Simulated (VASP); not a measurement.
# IrPt3 (Pm-3m) in VASP: further runs, part 2 of 2

VASP 6.6.1. The steps go on from the part before.

**6. Single point, PBEsol (volume scaled by 1.02)**

File INCAR:

```
ALGO     = Normal         # electronic algorithm
EDIFF    = 1E-6           # SCF threshold, eV
ENCUT    = 520            # plane-wave cutoff, eV
GGA      = PS             # functional
ISIF     = 2              # what is computed and relaxed
ISMEAR   = -1             # smearing method
LASPH    = True           # aspherical terms in the spheres
LCHARG   = False          # write CHGCAR
LREAL    = False          # projectors in reciprocal space
LWAVE    = False          # write WAVECAR
NBANDS   = 28             # bands
NELM     = 60             # most SCF steps
PREC     = Accurate       # precision mode
SIGMA    = 0.05           # smearing width, eV
```

File KPOINTS:

```
k-points
0
Gamma
  7 7 7
```

File POSCAR:

```
IrPt3
1.0
    3.9774210010      0.0000000000      0.0000000000
    0.0000000000      3.9774210010      0.0000000000
    0.0000000000      0.0000000000      3.9774210010
Pt Ir
3 1
Direct
    0.5000000000      0.5000000000      0.0000000000
    0.5000000000      0.0000000000      0.5000000000
    0.0000000000      0.5000000000      0.5000000000
    0.0000000000      0.0000000000      0.0000000000
```

Potentials or basis: VASP PAW PBE potentials, release 64 (Pt, Ir).

On the command line:

```
> cat potpaw_PBE.64/Pt/POTCAR potpaw_PBE.64/Ir/POTCAR > POTCAR
> mpirun -np 1 vasp_std > vasp.out
```

OUTCAR:

```text
EDIFF = 1E-6
   ENCUT = 520
   GGA = PS
   ISIF = 2
   ISMEAR = -1
   LASPH = True
   LREAL = False
   NELM = 60
   PREC = Accurate

 ion  position               nearest neighbor table
   1  0.500  0.500  0.000-   2 2.81   3 2.81   4 2.81   2 2.81   3 2.81   2 2.81   4 2.81   2 2.81
                             3 2.81   4 2.81   3 2.81   4 2.81
   2  0.500  0.000  0.500-   1 2.81   3 2.81   4 2.81   1 2.81   4 2.81   1 2.81   3 2.81   1 2.81
                             3 2.81   4 2.81   4 2.81   3 2.81
   3  0.000  0.500  0.500-   1 2.81   2 2.81   4 2.81   1 2.81   4 2.81   2 2.81   4 2.81   4 2.81
                             1 2.81   2 2.81   1 2.81   2 2.81
   4  0.000  0.000  0.000-   1 2.81   2 2.81   3 2.81   2 2.81   3 2.81   1 2.81   3 2.81   3 2.81
                             1 2.81   2 2.81   2 2.81   1 2.81

  LATTYP: Found a simple cubic cell.
 ALAT       =     3.9774210010

  Lattice vectors:

 A1 = (   3.9774210010,   0.0000000000,   0.0000000000)
 A2 = (   0.0000000000,   3.9774210010,   0.0000000000)
 A3 = (   0.0000000000,   0.0000000000,   3.9774210010)

Analysis of symmetry for initial positions (statically):
=====================================================================
 Subroutine PRICEL returns:
 Original cell was already a primitive cell.

 Routine SETGRP: Setting up the symmetry group for a
 simple cubic supercell.

 Subroutine GETGRP returns: Found 48 space group operations
 (whereof 48 operations were pure point group operations)
 out of a pool of 48 trial point group operations.

The static configuration has the point symmetry O_h .

Analysis of symmetry for dynamics (positions and initial velocities):
=====================================================================
 Subroutine PRICEL returns:
 Original cell was already a primitive cell.

 Routine SETGRP: Setting up the symmetry group for a
 simple cubic supercell.

 Subroutine GETGRP returns: Found 48 space group operations
 (whereof 48 operations were pure point group operations)
 out of a pool of 48 trial point group operations.

The dynamic configuration has the point symmetry O_h .

 Subroutine INISYM returns: Found 48 space group operations
 (whereof 48 operations are pure point group operations),
 and found     1 'primitive' translations

----------------------------------------------------------------------------------------

                                     Primitive cell

  volume of cell :      62.9223

  direct lattice vectors                    reciprocal lattice vectors
     3.977421001  0.000000000  0.000000000     0.251419198  0.000000000  0.000000000
     0.000000000  3.977421001  0.000000000     0.000000000  0.251419198  0.000000000
     0.000000000  0.000000000  3.977421001     0.000000000  0.000000000  0.251419198

  length of vectors
     3.977421001  3.977421001  3.977421001     0.251419198  0.251419198  0.251419198

  position of ions in fractional coordinates (direct lattice)
     0.500000000  0.500000000  0.000000000
     0.500000000  0.000000000  0.500000000
     0.000000000  0.500000000  0.500000000
     0.000000000  0.000000000  0.000000000

  ion indices of the primitive-cell ions
   primitive index   ion index
                 1           1
                 2           2
                 3           3
[... 25 lines left out ...]

 Found     20 irreducible k-points:

 Following reciprocal coordinates:
            Coordinates               Weight
  0.000000  0.000000  0.000000      1.000000
  0.142857  0.000000  0.000000      6.000000
  0.285714  0.000000  0.000000      6.000000
  0.428571  0.000000  0.000000      6.000000
  0.142857  0.142857  0.000000     12.000000
  0.285714  0.142857  0.000000     24.000000
[... 12 lines left out ...]
  0.428571  0.428571  0.285714     24.000000
  0.428571  0.428571  0.428571      8.000000
   k-points           NKPTS =     20   k-points in BZ     NKDIM =     20   number of bands    NBANDS=     28
   number of dos      NEDOS =    301   number of ions     NIONS =      4
   total plane-waves  NPLWV =  27000
   dimension x,y,z NGX =    30 NGY =   30 NGZ =   30
   dimension x,y,z NGXF=    60 NGYF=   60 NGZF=   60
   ions per type =               3   1
   NGX,Y,Z   is equivalent  to a cutoff of  12.54, 12.54, 12.54 a.u.
   NGXF,Y,Z  is equivalent  to a cutoff of  25.08, 25.08, 25.08 a.u.
 SYSTEM =  unknown system
   PREC   = accura    normal or accurate (medium, high low for compatibility)
   ISTART =      0    job   : 0-new  1-cont  2-samecut
   ICHARG =      2    charge: 1-file 2-atom 10-const
   ISPIN  =      1    spin polarized calculation?
   LNONCOLLINEAR =      F non collinear calculations
   LSORBIT =      F    spin-orbit coupling
   LASPH  =      T    aspherical Exc in radial PAW
   ENCUT  =  520.0 eV  38.22 Ry    6.18 a.u.   7.40  7.40  7.40*2*pi/ulx,y,z
   NELM   =     60;   NELMIN=  2; NELMDL= -5     # of ELM steps
   EDIFF  = 0.1E-05   stopping-criterion for ELM
   LREAL  =      F    real-space projection
   EDIFFG = 0.1E-04   stopping-criterion for IOM
   NSW    =      0    number of steps for IOM
   IBRION =     -1    ionic relax: 0-MD 1-quasi-New 2-CG
   NFREE  =      0    steps in history (QN), initial steepest desc. (CG)
   ISIF   =      2    stress and relaxation
   ISYM   =      2    0-nonsym 1-usesym 2-fastsym
   POTIM  = 0.5000    time-step for ionic-motion
   TEBEG  =    0.0;   TEEND  =   0.0 temperature during run
   PSTRESS=    0.0 pullay stress
   NELECT =      39.0000    total number of electrons
   NUPDOWN=      -1.0000    fix difference up-down
   EMIN   =  10.00;   EMAX   =-10.00  energy-range for DOS
   EFERMI =   0.00;   METHOD = LEGACY
   ISMEAR =    -1;   SIGMA  =   0.05  broadening in eV -4-tet -1-fermi 0-gaus
   EFERMI_NEDOS =   21; number of points for ismear=-14 and -15
   IALGO  =     38    algorithm
   IMIX   =      4    mixing-type and parameters
     AMIX     =   0.40;   BMIX     =  1.00
     AMIX_MAG =   1.60;   BMIX_MAG =  1.00
  volume/ion in A,a.u.               =      15.73       106.16
  Fermi-wavevector in a.u.,A,eV,Ry     =   1.395816  2.637710 26.508258  1.948302
  Thomas-Fermi vector in A             =   2.519231
   LORBIT       =      0    0 simple, 1 ext, 2 COOP (PROOUT), +10 PAW based schemes
   GGA     = PS    functional components
   LHFCALC =     F    Hartree Fock is set to
   AEXX    =    0.0000 exact exchange contribution
   IVDW    =     0    specifies the selected vdW correction
   LEPSILON=     F    determine dielectric tensor
   LRPA    =     F    only Hartree local field effects (RPA)
 non-spin polarized calculation
  energy-cutoff  :      520.00
  volume of cell :       62.92
 maximum number of plane-waves:      1743
 NGX is ok and might be reduce to    30
   NGX = 15   NGY = 15   NGZ = 15

 number of electron      39.0000012 magnetization

 Free energy of the ion-electron system (eV)
  ---------------------------------------------------
  ext. energy  EPLUGINS =         0.00000000
  ---------------------------------------------------
  free energy    TOTEN  =       -30.22717116 eV

  energy without entropy =      -30.15839663  energy(sigma->0) =      -30.19278389

 E-fermi :   9.8766     XC(G=0): -13.4069

 val. band max:        9.8764011017   @ k =   0.4286   0.4286   0.4286
 cond. band min:       9.8802047734   @ k =   0.4286   0.4286   0.2857
 fundamental gap:      0.0038036717
 Fermi energy:         9.8766112118

 k-point     1 :       0.0000    0.0000    0.0000
  band No.  band energies     occupation
      1      -0.0419      2.00000
      2       3.0856      2.00000
      3       3.1884      2.00000
      4       3.1884      2.00000
      5       3.6021      2.00000
      6       3.6021      2.00000
[... 609 lines left out ...]
     27      15.7021      0.00000
     28      16.6813      0.00000

------------------------ aborting loop because EDIFF is reached ----------------------------------------

  FORCE on cell =-STRESS in cart. coord.  units (eV):
  Direction    XX          YY          ZZ          XY          YZ          ZX
  --------------------------------------------------------------------------------------
  -------------------------------------------------------------------------------------
  Total       -6.4519303     -6.4519303     -6.4519303      0.0000000      0.0000000     -0.0000000
  in kB     -164.2841117   -164.2841117   -164.2841117      0.0000000      0.0000000     -0.0000000
  external PRESSURE =    -164.2841117 kB  Pullay stress =       0.0000000 kB

 VOLUME and BASIS-vectors are now :
 -----------------------------------------------------------------------------
  energy-cutoff  :      520.00
  volume of cell :       62.92
      direct lattice vectors                 reciprocal lattice vectors
     3.977421001  0.000000000  0.000000000     0.251419198  0.000000000  0.000000000
     0.000000000  3.977421001  0.000000000     0.000000000  0.251419198  0.000000000
     0.000000000  0.000000000  3.977421001     0.000000000  0.000000000  0.251419198

 POSITION                                       TOTAL-FORCE (eV/Angst)
 -----------------------------------------------------------------------------------
      1.98871      1.98871      0.00000         0.000000      0.000000      0.000000
      1.98871      0.00000      1.98871         0.000000      0.000000      0.000000
      0.00000      1.98871      1.98871         0.000000      0.000000      0.000000
      0.00000      0.00000      0.00000         0.000000      0.000000      0.000000
 -----------------------------------------------------------------------------------
    total drift:                                0.000000      0.000000     -0.000000

  FREE ENERGIE OF THE ION-ELECTRON SYSTEM (eV)
  ---------------------------------------------------
  free  energy   TOTEN  =       -30.2271711564 eV

  energy  without entropy=      -30.1583966251  energy(sigma->0) =      -30.19278389
```

It took 17 s on 1 thread of Intel Xeon 6975P-C (Granite Rapids), shared host; peak memory 0.18 GiB.

Results:

```
Free energy : -30.2272 eV
Pressure    : -16.4 GPa
```

Levels at points of the mesh, in eV from the Fermi level:
| k point | band 15 | band 16 | band 17 | band 18 | band 19 | band 20 | band 21 | band 22 | band 23 | band 24 |
| --- | --- | --- | --- | --- | --- | --- | --- | --- | --- | --- |
| (0.00, 0.00, 0.00) | 0.29 | 0.29 | 0.37 | 0.37 | 0.96 | 0.96 | 0.96 | 1.74 | 1.74 | 1.74 |

Caveat: the PAW data sets were made with another functional, which shifts forces and pressure a little; spin-orbit coupling is left out, which moves the levels of the heavy elements.

**7. Summary**

| cell | gap on the mesh (eV) | pressure (GPa) |
| --- | --- | --- |
| a = 3.871 Å, 4 atoms | none | 6.4 |
| a = 3.898 Å, 4 atoms | none | -0.5 |
| a = 3.925 Å, 4 atoms | none | -6.5 |
| a = 3.951 Å, 4 atoms | none | -11.8 |
| a = 3.977 Å, 4 atoms | none | -16.4 |

Alike in all rows: task single point; level PBEsol; potentials or basis VASP PAW PBE potentials, release 64 (Pt, Ir); no spin polarisation; k mesh 7 × 7 × 7; cutoff (eV) 520; smearing fermi-dirac 0.05 eV.

Caveats: the PAW data sets were made with another functional, which shifts forces and pressure a little; spin-orbit coupling is left out, which moves the levels of the heavy elements.

Total energies depend on the potentials used, so only differences within one code and one set of settings carry meaning.
